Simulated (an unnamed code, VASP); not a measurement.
# AlPt in two plane-wave programs, part 2 of 2

One calculation is typed for both programs; each brings its own data sets. How far apart do they land? The cell is taken from a series of runs on this material, whose earlier steps may have relaxed, scaled, displaced or heated it; both programs get it as it stands.

VASP 6.6.1 and the unnamed code.

So far: The starting structure; VASP: relaxation of cell and atoms, LDA.

### Step 3. The unnamed code: relaxation of cell and atoms, LDA

Level of this step: the unnamed code beside VASP: Kohn-Sham DFT, plane waves, LDA (unnamed code).

The unnamed code runs on its PAW soft_1 files.

The same cell, functional (in two slightly different forms), mesh and smearing now go to the unnamed code, which takes its cutoff from its data sets.

The input, input.yaml:

```yaml
crystal:
  lattice:
    - [4.8340591091, 0.0, 0.0]
    - [0.0, 4.8340591091, 0.0]
    - [0.0, 0.0, 4.8340591091]
  atoms:
    - { symbol: Al, position: [0.8440245604, 0.8440245604, 0.8440245604] }
    - { symbol: Al, position: [0.6559754396, 0.1559754396, 0.3440245604] }
    - { symbol: Al, position: [0.3440245604, 0.6559754396, 0.1559754396] }
    - { symbol: Al, position: [0.1559754396, 0.3440245604, 0.6559754396] }
    - { symbol: Pt, position: [0.1543708508, 0.1543708508, 0.1543708508] }
    - { symbol: Pt, position: [0.3456291492, 0.8456291492, 0.6543708508] }
    - { symbol: Pt, position: [0.6543708508, 0.3456291492, 0.8456291492] }
    - { symbol: Pt, position: [0.8456291492, 0.6543708508, 0.3456291492] }
kpoints:
  mp_grid: { grid: [6, 6, 6] }
hamiltonian:
  xc: lda
  pseudopotentials: { kind: paw, paw: { folder: soft_1 }, xc_functional: pbe }
scf:
  occupations: { method: methfessel_paxton, width: 0.2 }
output:
  forces: true
  stress: true
  eigenvalues: true
relax:
  adjacent_minimum: "off"
  f_tol: 0.001
  max_steps: 60
  cell: { stress_tol: 0.01 }
```

On the command line:

```sh
$ dft run input.yaml --threads 8 --pin off --max-ram 20480MiB --backend cpu --events-out ev --progress --plain --runs-dir out
```

Numbers of over 12 decimals in the logs are rounded to 6 here.

Output:

```text
Engine: dft, aarch64-unknown-linux-gnu
Pseudopotentials: kind: paw
Pseudopotential: Al, paw, valence charge 3, recommended cutoff 420 eV (normal), soft_1/Al.paw
Pseudopotential: Pt, paw, valence charge 18, recommended cutoff 420 eV (normal), soft_1/Pt.paw
Functional definition: SPW92
  exchange = slater_x
  correlation = pw_c
Crystal: 8 atoms, lattice volume = 112.963 Å³
Basis set: ecut = 420 eV, 2205 PW (Γ)
Bands: 51, of which v1, the nominal top of the filled ones, is band 42 counted from 1 (41 counted from 0)
Symmetry: 12 space group operations
Space group: P213 (ITA 198), of the structure as read, at distance tolerance 4.8e-5 Å
k-points: 24 of 216 (time reversal used)
Non-local potential: Al, projectors of the file, l = 0: 2, l = 1: 2, l = 2: 1
Non-local potential: Pt, projectors of the file, l = 0: 3, l = 1: 2, l = 2: 2, l = 3: 1
PAW form: soft (Blöchl's): semilocal exchange-correlation on the pseudo side does not see the compensation charge
PAW frozen core: Al, regenerated for the run's functional, and the local potential with it (the file was generated under x = pbe(κ = 0.804, μ = 0.219515), c = pbe(β = 0.066725))
PAW frozen core: Pt, regenerated for the run's functional, and the local potential with it (the file was generated under x = pbe(κ = 0.804, μ = 0.219515), c = pbe(β = 0.066725))
PAW one-centre angular grid: Al, 110 points (default); XC on 64 Gauss nodes
PAW one-centre angular grid: Pt, 590 points (default); XC on 64 Gauss nodes
Initial density: superposition of atomic densities (chi_scale 0.1, normalization cell, long waves kept (reshape's long-wave potential 0.00 eV rms))
Initial wavefunctions: pseudopotential atomic-orbital guess
Functional: x = slater, c = lda
SCF iter   1: F=—  HF=-51049.313751 eV  |F-HF|=—  |Δ(HF+E_count)|=         —  Δρ=1.07e-1  dr2=1.59e1  ethr=3.10e-3  ⟨swp⟩=7.0  Hψ=4733  notcnv=0  defer=1
preconditioner: auto → Resta (q_TF=auto, 2.597 Å⁻¹)  ε∞=11.1  [insulator: Δε(μ)=0.150 eV  Ē_g=7.922 eV  σ=0.200 eV  W_gap=0.59  n_scr=26 (ndim 8)  ℏωp=25.2 eV  f_vac=0.000  D(μ)=0.63/eV (n_scr^D=0)  ε∞_Penn≈11.1]
SCF iter   2: F=—  HF=-51045.869756 eV  |F-HF|=—  |Δ(HF+E_count)|=    3.44e0  S|Δr|=    0.00e0  Δρ=4.46e-2  dr2=2.53e0  ethr=3.10e-3  ⟨swp⟩=2.3  Hψ=2135  notcnv=0  defer=61
preconditioner: auto → Kerker (q_TF=auto, 2.597 Å⁻¹)  [metal: Δε(μ)=0.076 eV  Ē_g=8.104 eV  σ=0.200 eV  W_gap=0.30  n_scr=26 (ndim 8)  ℏωp=25.2 eV  f_vac=0.000  D(μ)=1.16/eV (n_scr^D=6)]
SCF iter   3: F=—  HF=-51045.244619 eV  |F-HF|=—  |Δ(HF+E_count)|=   6.25e-1  S|Δr|=    0.00e0  Δρ=8.50e-3  dr2=4.30e-2  ethr=3.02e-3  ⟨swp⟩=2.0  Hψ=1825  notcnv=0  defer=61
SCF iter   4: F=—  HF=-51045.234868 eV  |F-HF|=—  |Δ(HF+E_count)|=   9.75e-3  S|Δr|=    0.00e0  Δρ=1.00e-3  dr2=8.79e-4  ethr=5.11e-5  ⟨swp⟩=2.2  Hψ=2346  notcnv=0  defer=60
SCF iter   5: F=—  HF=-51045.234587 eV  |F-HF|=—  |Δ(HF+E_count)|=   2.81e-4  S|Δr|=    0.00e0  Δρ=2.03e-4  dr2=4.60e-5  ethr=1.05e-6  ⟨swp⟩=2.5  Hψ=2073  notcnv=0  defer=60
SCF iter   6: F=—  HF=-51045.234578 eV  |F-HF|=—  |Δ(HF+E_count)|=   9.07e-6  S|Δr|=    0.00e0  Δρ=3.38e-5  dr2=1.53e-6  ethr=5.48e-8  ⟨swp⟩=2.2  Hψ=1425  notcnv=0  defer=60
SCF iter   7: F=-51045.234578 eV  HF=-51045.234578 eV  |F-HF|=2.32e-8  |Δ(HF+E_count)|=   4.61e-7  S|Δr|=    0.00e0  Δρ=6.25e-6  dr2=4.35e-8  ethr=1.19e-10  ⟨swp⟩=10.7  Hψ=5306  notcnv=0
SCF 1 converged in 7 iterations: F = -51045.234578 eV  dr2 = 4.35e-8
  greatest PAW one-centre occupation: 1.000 electrons in one spin orbital (limit 2), on the Pt atom at site 5 (counted from 0), in its partial waves of l = 0
relax step   1: F+E_penalty+E_count = -51045.23457755 eV  Δ(F+E_penalty+E_count) = +0.000e0 eV  max|allowed force component| = 3.245e-3 eV/Å  Δτ_max = 0.0000 Å  P = -0.047 GPa  Ω = 112.963 Å³  (7 SCF iters, dr2 threshold 1.00e-7 eV, accepted)
[...]
relax step   2: F+E_penalty+E_count = -51045.23459614 eV  Δ(F+E_penalty+E_count) = -1.859e-5 eV  max|allowed force component| = 1.636e-3 eV/Å  Δτ_max = 0.0004 Å  P = +0.023 GPa  Ω = 112.925 Å³  energy of the carried Pulay correction = +8.651e-6 eV  (4 SCF iters, dr2 threshold 5.54e-9 eV, accepted)
[...]
relax step   3: F+E_penalty+E_count = -51045.23459714 eV  Δ(F+E_penalty+E_count) = -9.946e-7 eV  max|allowed force component| = 6.374e-4 eV/Å  Δτ_max = 0.0002 Å  P = +0.008 GPa  Ω = 112.933 Å³  energy of the carried Pulay correction = +6.878e-6 eV  (4 SCF iters, dr2 threshold 1.33e-9 eV, accepted)
[...]
relax step   4: F+E_penalty+E_count = -51045.23456251 eV  Δ(F+E_penalty+E_count) = +3.462e-5 eV  max|allowed force component| = 6.364e-4 eV/Å  Δτ_max = 0.0000 Å  P = +0.009 GPa  Ω = 112.933 Å³  stress off target by 8.71e-3 GPa  SCF on the basis re-selected at this cell (its energy is not comparable with the rows above)  (4 SCF iters)
basis re-selected at this cell: Δ(F+E_penalty+E_count) = +3.462e-5 eV, ΔP = +0.000 GPa vs the last step (what re-selecting the basis moved, of the pressure what is left beyond the Pulay correction that the steps carried, after the strain that the cell walked since its last selection, with what the two solves' SCF thresholds leave and, on support functions, any second-order correction that the steps lacked; it is no m [...]
SCF converged after 4 iterations
Stability not checked: this state was not tested for a lower state beside it, because cold or Methfessel-Paxton smearing, or corrected tetrahedra, fill the levels in a way that the test cannot read (fill_not_monotonic; see scf.lower_state_search)
Free energy (F): -51045.234563 eV
Harris-Foulkes:  -51045.234563 eV  (|F-HF|=2.91e-11)
Internal energy: -51045.235588 eV  (E = F + TS)
E sigma→0 (E₀):  -51045.234819 eV
Entropy (-TS):   0.001025 eV (0.128 meV/atom)
Fermi energy:    17.101264 eV
--- Per-component energies (eV) ---
  E_band       = -856.264219
  E_kinetic    = 2500.004861
  E_local      = -8428.653652  (includes V_loc(G=0)·N_el)
  E_nonlocal   = 883.689725
  E_hartree    = 3360.100787
  E_xc         = -1085.167462
  E_vxc        = -1217.342988  (∫ρ·V_xc dr)
  E_paw        = -38610.073617  (= ΣΔE_a)
  E_vpaw       = -1314.168193  (= ΣTr[D̂ρ^β])
  E_aug_tail   = 0.004350  (compensation charges beyond the density's cutoff)
  E_ewald      = -9667.219079
  E_core_change = 2.078499  (= ΣΔE_core)
  E_smearing   = 0.001025  (= −TS)
  E_closure    = 0.000000  (closes the sum)
  Σ components = -51045.234563   (vs F -51045.234563, Δ=0.00e0)
--- Forces (eV/Å), atoms counted from 1 ---
  atom   1  Al     0.00031699     0.00031699     0.00031699
  atom   2  Al    -0.00031699    -0.00031699     0.00031699
  atom   3  Al     0.00031699    -0.00031699    -0.00031699
  atom   4  Al    -0.00031699     0.00031699    -0.00031699
  atom   5  Pt     0.00063642     0.00063642     0.00063642
  atom   6  Pt    -0.00063642    -0.00063642     0.00063642
  atom   7  Pt     0.00063642    -0.00063642    -0.00063642
  atom   8  Pt    -0.00063642     0.00063642    -0.00063642
  max |Σ_I F_I| component: 6.25e-17 eV/Å
--- Stress (GPa, compression-positive) ---
        0.008710      -0.000000       0.000000
       -0.000000       0.008710       0.000000
        0.000000       0.000000       0.008710
  P = ⅓ Tr σ = 0.0087 GPa (0.087 kbar)
--- Band table (eV; the first three rows and the last of 24) ---
  k-point 0: bands = [... 38 lower, 15.2773, 15.2773, 16.8631, 16.8631, 16.8631, 21.3472, 21.3472, 21.3472, ... 5 higher]
  k-point 1: bands = [... 38 lower, 15.2582, 15.7698, 16.4465, 16.6858, 18.0283, 20.0874, 20.4821, 20.7108, ... 5 higher]
  k-point 2: bands = [... 38 lower, 15.3518, 15.5793, 16.2538, 16.7573, 18.2766, 19.2581, 19.9941, 20.0722, ... 5 higher]
  k-point 23: bands = [... 38 lower, 14.5014, 14.5014, 16.2506, 16.2506, 16.2506, 16.2506, 23.6362, 23.6362, ... 5 higher]
--- Relaxed structure (3 steps of the walk, 3 accepted, 1 SCFs on fresh bases) ---
  F+E_penalty+E_count = -51045.23456251 eV   max|allowed force component| = 6.364e-4 eV/Å   (the final SCF, on the basis selected at the relaxed cell)
  cell:  # Å, volume = 112.9330 Å³
    - [4.833633, 0, 0]
    - [0, 4.833633, 0]
    - [0, 0, 4.833633]
  atoms:
    - { symbol: Al, position: [0.844038, 0.844038, 0.844038] }
    - { symbol: Al, position: [0.655962, 0.155962, 0.344038] }
    - { symbol: Al, position: [0.344038, 0.655962, 0.155962] }
    - { symbol: Al, position: [0.155962, 0.344038, 0.655962] }
    - { symbol: Pt, position: [0.154447, 0.154447, 0.154447] }
    - { symbol: Pt, position: [0.345553, 0.845553, 0.654447] }
    - { symbol: Pt, position: [0.654447, 0.345553, 0.845553] }
    - { symbol: Pt, position: [0.845553, 0.654447, 0.345553] }
```

The job ended after 6.9 s (8 threads of Arm Neoverse V2, shared host; peak memory 0.57 GiB).

In the SCF lines HF is the Harris–Foulkes energy and dr2 the Hartree energy of the density residual, in eV; the loop may stop once dr2 is under the threshold and the program's other checks hold. Hψ counts applications of the Hamiltonian.

### Step 4. Side by side

Known differences besides the potentials themselves: the data sets hold 84 valence electrons in the unnamed code (on its PAW soft_1 files) and 52 in VASP; the cutoff is 420 eV in the unnamed code and 500 eV in VASP; VASP's log shows a relativistic correction to its local exchange, the unnamed code's none; the unnamed code adds a Pulay correction to the stress that steers its cell, VASP none. Total energies have different zeros and are not compared.

The two programs side by side:

```
                                         quantity  unnamed   VASP  difference
                                      volume (Å³)  112.93  113.22     -0.26 %
edge a after relaxation, in the typed setting (Å)   4.834   4.838     -0.09 %
```

### Step 5. Outcome

| Property | Result |
| --- | --- |
| difference in volume (relaxation of cell and atoms, LDA) | -0.26 % |

In words: The difference in volume is -0.26 % (relaxation of cell and atoms, LDA), within the 1.2 % picked in this series as the mark of a large difference, as far as the stopping tolerances let one tell. The data sets hold unlike numbers of valence electrons (84 in the unnamed code and 52 in VASP), so part of the differences may come from the potentials. Such differences can come from data sets, numerical settings and the points named under the comparisons, not from the functional's error against experiment.

[Lines on the potential files, build, host, timing and source positions are cut from VASP's logs without a mark.]

[Logs are printed without paths, hosts, clocks, repeated set-up lines and the standing remarks that a program may print on its own settings, such as how far it seeks lower states.]

[Hosts, paths, dates, database ids (printed as entryN), source tags and the programs' standing remarks are cut or masked in the printed files.]

[VASP runs that did not converge can be left out without a line of their own.]
